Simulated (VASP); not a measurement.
# CdF2: NMR shieldings, part 3 of 4

Wanted: the shieldings and field gradients at the nuclei of CdF2. The cell is of the fluorite type, one of the forms listed for this formula. The start is a cell from a database of measured crystal structures.

VASP 6.6.1, plane waves and PAW; the level of theory is named at each step.

So far. Step 2 (Ground state): The cell has a gap of 3.09 eV on this mesh and a pressure of +6.2 GPa, which holds the misfit of the given cell and coordinates with this functional, and any error of cutoff, mesh and data sets. Spin-orbit coupling is left out, which can shift or reorder these edges.

**4. Another functional**

This step: chemical shifts by linear response (GIPAW), PBEsol; plane waves and PAW (Cd, F) (VASP 6.6.1).

The functional is changed, to see how much the shieldings depend on it.

Input file INCAR:

```
SYSTEM = CdF2
PREC = Accurate
ENCUT = 560
EDIFF = 1E-09
NELM = 100
ISMEAR = 0
SIGMA = 0.01
LREAL = .FALSE.
ALGO = Normal
GGA = PS
NBANDS = 19
LWAVE = .FALSE.
LCHARG = .FALSE.
KPAR = 4
LCHIMAG = .TRUE.
LEFG = .TRUE.
DQ = 0.001
ICHIBARE = 1
LNMR_SYM_RED = .TRUE.
```

Input file POSCAR:

```
CdF2
1.0
    0.0000000000      2.6940000000      2.6940000000
    2.6940000000      0.0000000000      2.6940000000
    2.6940000000      2.6940000000      0.0000000000
Cd F
1 2
Direct
    0.0000000000      0.0000000000      0.0000000000
    0.7500000000      0.7500000000      0.7500000000
    0.2500000000      0.2500000000      0.2500000000
```

Input file KPOINTS:

```
Automatic mesh
0
Gamma
8 8 8
0 0 0
```

PAW data sets: Cd and F (PBE family, release 64).

On the command line:

```sh
mpirun -np 4 vasp_std
```

What it wrote:

```text
[banner, memory and clock lines left out]
running    4 mpi-ranks, on    1 nodes
 distrk:  each k-point on    1 cores,    4 groups
 distr:  one band on    1 cores,    1 groups

 POSCAR found type information on POSCAR CdF
 POSCAR found :  2 types and       3 ions
|                                                                             |
|               ----> ADVICE to this user running VASP <----                  |
|                                                                             |
|     You enforced a specific xc type in the INCAR file but a different       |
|     [... a line on the potential file left out ...]
|     I HOPE YOU KNOW WHAT YOU ARE DOING!                                     |
|                                                                             |

 LDA part: xc-table for (Slater+PW92), standard interpolation
 POSCAR, INCAR and KPOINTS ok, starting setup
 FFT: planning ... GRIDC
 FFT: planning ... GRID_SOFT
 FFT: planning ... GRID
 WAVECAR not read
 entering main loop
       N       E                     dE             d eps       ncg     rms          rms(c)
DAV:   1     0.205561636080E+03    0.20556E+03   -0.16323E+04  1126   0.148E+03
DAV:   2    -0.371585396201E+01   -0.20928E+03   -0.20231E+03  1212   0.367E+02
DAV:   3    -0.129789525408E+02   -0.92631E+01   -0.92320E+01  1218   0.842E+01
DAV:   4    -0.130233899485E+02   -0.44437E-01   -0.44433E-01  1189   0.591E+00
DAV:   5    -0.130235473425E+02   -0.15739E-03   -0.15739E-03  1201   0.326E-01    0.948E+00
DAV:   6    -0.115867512743E+02    0.14368E+01   -0.35415E+00  1408   0.372E+01    0.724E+00
DAV:   7    -0.116149540943E+02   -0.28203E-01   -0.74488E-01  1120   0.809E+00    0.426E+00
DAV:   8    -0.116039629675E+02    0.10991E-01   -0.15469E-01  1114   0.374E+00    0.721E-01
DAV:   9    -0.115938036674E+02    0.10159E-01   -0.36213E-02  1354   0.238E+00    0.101E-01
DAV:  10    -0.115943195394E+02   -0.51587E-03   -0.35712E-03  1138   0.607E-01    0.103E-01
DAV:  11    -0.115944198008E+02   -0.10026E-03   -0.12542E-04  1162   0.131E-01    0.470E-02
DAV:  12    -0.115944459606E+02   -0.26160E-04   -0.10110E-04  1114   0.871E-02    0.189E-02
DAV:  13    -0.115944495560E+02   -0.35953E-05   -0.99276E-06  1159   0.329E-02    0.646E-03
DAV:  14    -0.115944495950E+02   -0.39011E-07   -0.36118E-07  1171   0.732E-03    0.218E-03
DAV:  15    -0.115944495850E+02    0.10017E-07   -0.15301E-07  1186   0.336E-03    0.983E-04
DAV:  16    -0.115944495985E+02   -0.13560E-07   -0.39366E-09  1165   0.799E-04    0.200E-04
DAV:  17    -0.115944496011E+02   -0.25493E-08   -0.31963E-10   795   0.274E-04    0.892E-05
DAV:  18    -0.115944496017E+02   -0.66530E-09   -0.78386E-11   621   0.803E-05
ion   1
     0.0000000    -0.0000000    -0.0000000     0.0000000    -0.0000000    -0.0000000
     0.0000561    -0.0000000    -0.0000000     0.0000000    -0.0000000    -0.0000000
     0.0000772    -0.0000000    -0.0000000     0.0000000    -0.0000000    -0.0000000
     0.0001064    -0.0000000    -0.0000000     0.0000000    -0.0000000    -0.0000000
     0.0001465    -0.0000000    -0.0000000     0.0000000    -0.0000000    -0.0000000

     0.0000000    -0.0000000    -0.0000000     0.0000000    -0.0000000    -0.0000000
     0.0000561    -0.0000000    -0.0000000     0.0000000    -0.0000000    -0.0000000
     0.0000772    -0.0000000    -0.0000000     0.0000000    -0.0000000    -0.0000000
     0.0001064    -0.0000000    -0.0000000     0.0000000    -0.0000000    -0.0000000
     0.0001465    -0.0000000    -0.0000000     0.0000000    -0.0000000    -0.0000000

ion   2
     0.0000000     0.0000000     0.0000000     0.0000000    -0.0000000     0.0000000
     0.0000310     0.0000000     0.0000000     0.0000000    -0.0000000     0.0000000
     0.0000427     0.0000000     0.0000000     0.0000000    -0.0000000     0.0000000
     0.0000588     0.0000000     0.0000000     0.0000000    -0.0000000     0.0000000
     0.0000810     0.0000000     0.0000000     0.0000000    -0.0000000     0.0000000

     0.0000000    -0.0000000     0.0000000     0.0000000    -0.0000000     0.0000000
     0.0000310    -0.0000000     0.0000000     0.0000000    -0.0000000     0.0000000
     0.0000427    -0.0000000     0.0000000     0.0000000    -0.0000000     0.0000000
     0.0000588    -0.0000000     0.0000000     0.0000000    -0.0000000     0.0000000
     0.0000810    -0.0000000     0.0000000     0.0000000    -0.0000000     0.0000000

ion   3
     0.0000000     0.0000000     0.0000000     0.0000000    -0.0000000     0.0000000
     0.0000310     0.0000000     0.0000000     0.0000000    -0.0000000     0.0000000
     0.0000427     0.0000000     0.0000000     0.0000000    -0.0000000     0.0000000
     0.0000588     0.0000000     0.0000000     0.0000000    -0.0000000     0.0000000
     0.0000810     0.0000000     0.0000000     0.0000000    -0.0000000     0.0000000

     0.0000000     0.0000000     0.0000000     0.0000000    -0.0000000     0.0000000
     0.0000310     0.0000000     0.0000000     0.0000000    -0.0000000     0.0000000
     0.0000427     0.0000000     0.0000000     0.0000000    -0.0000000     0.0000000
     0.0000588     0.0000000     0.0000000     0.0000000    -0.0000000     0.0000000
     0.0000810     0.0000000     0.0000000     0.0000000    -0.0000000     0.0000000

   1 F= -.11594450E+02 E0= -.11594450E+02  d E =-.396355E-79
DAV:   1    -0.183319987565E+03   -0.18332E+03    0.00000E+00     0   0.000E+00
DAV:   2    -0.183319987565E+03    0.00000E+00    0.00000E+00     0   0.000E+00
BDIR= 1  IDIR= 2  IQ= -1
DAV:   1    -0.366635054750E+03   -0.36664E+03   -0.33637E-02  1159   0.126E+00
DAV:   2    -0.366635135764E+03   -0.81014E-04   -0.81014E-04  1141   0.214E-01
DAV:   3    -0.366635135883E+03   -0.11919E-06   -0.11914E-06  1231   0.983E-03
DAV:   4    -0.366635135884E+03   -0.31594E-09   -0.35139E-09  1163   0.481E-04
       N       E                     dE             d eps       ncg     rms
RMM:   1    -0.955190259512E+02   -0.95519E+02   -0.92896E+01  1762   0.609E+01
RMM:   2    -0.973415964599E+02   -0.18226E+01   -0.52663E+00  2058   0.886E+00
RMM:   3    -0.974495561378E+02   -0.10796E+00   -0.13793E-01  2070   0.121E+00
RMM:   4    -0.974549089326E+02   -0.53528E-02   -0.13621E-02  2101   0.262E-01
RMM:   5    -0.974552407211E+02   -0.33179E-03   -0.39131E-04  2088   0.511E-02
RMM:   6    -0.974552578437E+02   -0.17123E-04   -0.45205E-05  1989   0.132E-02
RMM:   7    -0.974552598342E+02   -0.19905E-05   -0.27940E-06  1734   0.327E-03
RMM:   8    -0.974552599693E+02   -0.13513E-06   -0.37764E-07  1559   0.899E-04
RMM:   9    -0.974552599823E+02   -0.12965E-07   -0.28457E-08  1220   0.239E-04
RMM:  10    -0.974552599830E+02   -0.67394E-09   -0.14636E-09  1015   0.834E-05
[...]
RLQ:  10    -0.541472778546E+01   -0.13219E-09   -0.21630E-10   622   0.621E-05
BDIR= 3  IDIR= 1  IQ= -1
DAV:   1    -0.366641125173E+03   -0.36664E+03   -0.34190E-02  1174   0.126E+00
DAV:   2    -0.366641210240E+03   -0.85067E-04   -0.85067E-04  1129   0.222E-01
DAV:   3    -0.366641210364E+03   -0.12447E-06   -0.12439E-06  1238   0.102E-02
DAV:   4    -0.366641210364E+03   -0.33145E-09   -0.38833E-09  1174   0.502E-04
       N       E                     dE             d eps       ncg     rms
RMM:   1    -0.965721277833E+02   -0.96572E+02   -0.96012E+01  1837   0.608E+01
RMM:   2    -0.989738772557E+02   -0.24017E+01   -0.72457E+00  2098   0.100E+01
RMM:   3    -0.991011004627E+02   -0.12722E+00   -0.15707E-01  2104   0.150E+00
RMM:   4    -0.991074085632E+02   -0.63081E-02   -0.15955E-02  2157   0.335E-01
RMM:   5    -0.991078081468E+02   -0.39958E-03   -0.53756E-04  2128   0.681E-02
RMM:   6    -0.991078340086E+02   -0.25862E-04   -0.57844E-05  2083   0.176E-02
RMM:   7    -0.991078369014E+02   -0.28928E-05   -0.50066E-06  1880   0.454E-03
RMM:   8    -0.991078371817E+02   -0.28029E-06   -0.58722E-07  1747   0.127E-03
RMM:   9    -0.991078372178E+02   -0.36127E-07   -0.66377E-08  1398   0.370E-04
RMM:  10    -0.991078372218E+02   -0.39752E-08   -0.79178E-09  1136   0.139E-04
RMM:  11    -0.991078372224E+02   -0.54229E-09   -0.10133E-09  1028   0.741E-05
BDIR= 3  IDIR= 1  IQ=  0
DAV:   1    -0.366639991043E+03   -0.36664E+03   -0.59901E-12   587   0.250E-05
DAV:   2    -0.366639991043E+03    0.24897E-10   -0.69994E-13   557   0.568E-06
       N       E                     dE             d eps       ncg     rms
RMM:   1    -0.965802538389E+02   -0.96580E+02   -0.96027E+01  1836   0.608E+01
RMM:   2    -0.989855037841E+02   -0.24052E+01   -0.72641E+00  2097   0.100E+01
RMM:   3    -0.991124805904E+02   -0.12698E+00   -0.15310E-01  2101   0.150E+00
RMM:   4    -0.991187916781E+02   -0.63111E-02   -0.16131E-02  2142   0.336E-01
RMM:   5    -0.991191971044E+02   -0.40543E-03   -0.55936E-04  2100   0.683E-02
RMM:   6    -0.991192236328E+02   -0.26528E-04   -0.59189E-05  2027   0.176E-02
RMM:   7    -0.991192265816E+02   -0.29488E-05   -0.52226E-06  1791   0.456E-03
RMM:   8    -0.991192268700E+02   -0.28839E-06   -0.60401E-07  1682   0.128E-03
RMM:   9    -0.991192269067E+02   -0.36764E-07   -0.68822E-08  1341   0.374E-04
RMM:  10    -0.991192269108E+02   -0.40505E-08   -0.80270E-09  1080   0.140E-04
RMM:  11    -0.991192269114E+02   -0.55337E-09   -0.10672E-09   957   0.749E-05
BDIR= 3  IDIR= 1  IQ=  1
DAV:   1    -0.366638807694E+03   -0.36664E+03   -0.34202E-02  1174   0.126E+00
DAV:   2    -0.366638892773E+03   -0.85079E-04   -0.85079E-04  1126   0.222E-01
DAV:   3    -0.366638892897E+03   -0.12333E-06   -0.12333E-06  1246   0.102E-02
DAV:   4    -0.366638892897E+03   -0.37386E-09   -0.36850E-09  1174   0.487E-04
       N       E                     dE             d eps       ncg     rms
RMM:   1    -0.965865004196E+02   -0.96587E+02   -0.96052E+01  1837   0.608E+01
RMM:   2    -0.989957781375E+02   -0.24093E+01   -0.72786E+00  2097   0.100E+01
RMM:   3    -0.991231078611E+02   -0.12733E+00   -0.15351E-01  2100   0.150E+00
RMM:   4    -0.991294443411E+02   -0.63365E-02   -0.16202E-02  2160   0.336E-01
RMM:   5    -0.991298516009E+02   -0.40726E-03   -0.56336E-04  2124   0.685E-02
RMM:   6    -0.991298783106E+02   -0.26710E-04   -0.59634E-05  2083   0.177E-02
RMM:   7    -0.991298812824E+02   -0.29718E-05   -0.52789E-06  1873   0.459E-03
RMM:   8    -0.991298815747E+02   -0.29225E-06   -0.61412E-07  1745   0.130E-03
RMM:   9    -0.991298816118E+02   -0.37150E-07   -0.69694E-08  1383   0.376E-04
RMM:  10    -0.991298816159E+02   -0.41002E-08   -0.81803E-09  1135   0.141E-04
RMM:  11    -0.991298816165E+02   -0.55439E-09   -0.10530E-09  1020   0.755E-05
BDIR= 3  IDIR= 2  IQ= -1
DAV:   1    -0.366635054750E+03   -0.36664E+03   -0.33637E-02  1159   0.126E+00
DAV:   2    -0.366635135764E+03   -0.81014E-04   -0.81014E-04  1141   0.214E-01
DAV:   3    -0.366635135883E+03   -0.11904E-06   -0.11914E-06  1231   0.983E-03
DAV:   4    -0.366635135884E+03   -0.43917E-09   -0.35138E-09  1163   0.481E-04
       N       E                     dE             d eps       ncg     rms
RMM:   1    -0.978147974176E+02   -0.97815E+02   -0.10204E+02  1799   0.612E+01
RMM:   2    -0.100405175936E+03   -0.25904E+01   -0.77986E+00  2065   0.100E+01
RMM:   3    -0.100565337498E+03   -0.16016E+00   -0.20477E-01  2063   0.154E+00
RMM:   4    -0.100572820264E+03   -0.74828E-02   -0.18731E-02  2130   0.339E-01
RMM:   5    -0.100573224963E+03   -0.40470E-03   -0.47316E-04  2081   0.660E-02
RMM:   6    -0.100573243298E+03   -0.18335E-04   -0.48763E-05  2041   0.162E-02
RMM:   7    -0.100573245285E+03   -0.19869E-05   -0.26849E-06  1810   0.389E-03
RMM:   8    -0.100573245407E+03   -0.12267E-06   -0.34583E-07  1688   0.101E-03
RMM:   9    -0.100573245420E+03   -0.12505E-07   -0.18898E-08  1313   0.252E-04
RMM:  10    -0.100573245421E+03   -0.90620E-09   -0.22029E-09  1059   0.967E-05
BDIR= 3  IDIR= 2  IQ=  0
DAV:   1    -0.366639991043E+03   -0.36664E+03   -0.57525E-12   587   0.250E-05
DAV:   2    -0.366639991043E+03   -0.22055E-10   -0.32346E-13   557   0.568E-06
       N       E                     dE             d eps       ncg     rms
RMM:   1    -0.977961254884E+02   -0.97796E+02   -0.10197E+02  1797   0.612E+01
RMM:   2    -0.100378010474E+03   -0.25819E+01   -0.77699E+00  2066   0.100E+01
RMM:   3    -0.100537090167E+03   -0.15908E+00   -0.20334E-01  2066   0.154E+00
RMM:   4    -0.100544514877E+03   -0.74247E-02   -0.18590E-02  2118   0.338E-01
RMM:   5    -0.100544916829E+03   -0.40195E-03   -0.46877E-04  2069   0.657E-02
RMM:   6    -0.100544934970E+03   -0.18141E-04   -0.48283E-05  2003   0.161E-02
RMM:   7    -0.100544936930E+03   -0.19599E-05   -0.26267E-06  1731   0.386E-03
RMM:   8    -0.100544937050E+03   -0.11992E-06   -0.33758E-07  1639   0.101E-03
RMM:   9    -0.100544937062E+03   -0.12241E-07   -0.18387E-08  1278   0.250E-04
RMM:  10    -0.100544937063E+03   -0.87907E-09   -0.21357E-09  1027   0.957E-05
BDIR= 3  IDIR= 2  IQ=  1
DAV:   1    -0.366644783683E+03   -0.36664E+03   -0.33621E-02  1159   0.126E+00
DAV:   2    -0.366644864725E+03   -0.81042E-04   -0.81042E-04  1144   0.214E-01
DAV:   3    -0.366644864845E+03   -0.12000E-06   -0.11996E-06  1231   0.984E-03
DAV:   4    -0.366644864846E+03   -0.29684E-09   -0.36202E-09  1160   0.490E-04
       N       E                     dE             d eps       ncg     rms
RMM:   1    -0.977773278872E+02   -0.97777E+02   -0.10188E+02  1798   0.612E+01
RMM:   2    -0.100350328834E+03   -0.25730E+01   -0.77385E+00  2067   0.100E+01
RMM:   3    -0.100508190232E+03   -0.15786E+00   -0.20185E-01  2069   0.153E+00
RMM:   4    -0.100515554302E+03   -0.73641E-02   -0.18438E-02  2130   0.337E-01
RMM:   5    -0.100515953354E+03   -0.39905E-03   -0.46481E-04  2084   0.656E-02
RMM:   6    -0.100515971329E+03   -0.17975E-04   -0.47816E-05  2045   0.161E-02
RMM:   7    -0.100515973264E+03   -0.19347E-05   -0.25775E-06  1818   0.385E-03
RMM:   8    -0.100515973380E+03   -0.11676E-06   -0.32798E-07  1682   0.100E-03
RMM:   9    -0.100515973392E+03   -0.11963E-07   -0.17884E-08  1305   0.249E-04
RMM:  10    -0.100515973393E+03   -0.85464E-09   -0.20742E-09  1057   0.957E-05
       N       E                     dE             d eps       ncg     rms
RLQ:   1    -0.489023045203E+01   -0.48902E+01   -0.12305E+01  1439   0.339E+01
RLQ:   2    -0.509133612509E+01   -0.20111E+00   -0.37709E-01  1841   0.211E+00
RLQ:   3    -0.509815433250E+01   -0.68182E-02   -0.88647E-03  1803   0.297E-01
RLQ:   4    -0.509849100361E+01   -0.33667E-03   -0.71726E-04  1824   0.592E-02
RLQ:   5    -0.509851542237E+01   -0.24419E-04   -0.36564E-05  1671   0.132E-02
RLQ:   6    -0.509851707654E+01   -0.16542E-05   -0.34510E-06  1333   0.329E-03
RLQ:   7    -0.509851726154E+01   -0.18501E-06   -0.29294E-07  1130   0.858E-04
RLQ:   8    -0.509851727660E+01   -0.15055E-07   -0.32625E-08   911   0.254E-04
RLQ:   9    -0.509851727829E+01   -0.16935E-08   -0.29188E-09   736   0.974E-05
RLQ:  10    -0.509851727846E+01   -0.16360E-09   -0.37001E-10   613   0.590E-05
```

Wall time 3.3 min (4 MPI ranks of AMD EPYC 7R43, shared host); peak memory 1 GiB; 13 min of CPU time.

(Continued in part 4 of 4.)

[Lines on the potential files, build, host, timing and source positions are cut from VASP's logs without a mark.]

[Logs are printed without paths, hosts, clocks, repeated set-up lines and the standing remarks that a program may print on its own settings, such as how far it seeks lower states.]

[Hosts, paths, dates, database ids (printed as entryN), source tags and the programs' standing remarks are cut or masked in the printed files.]
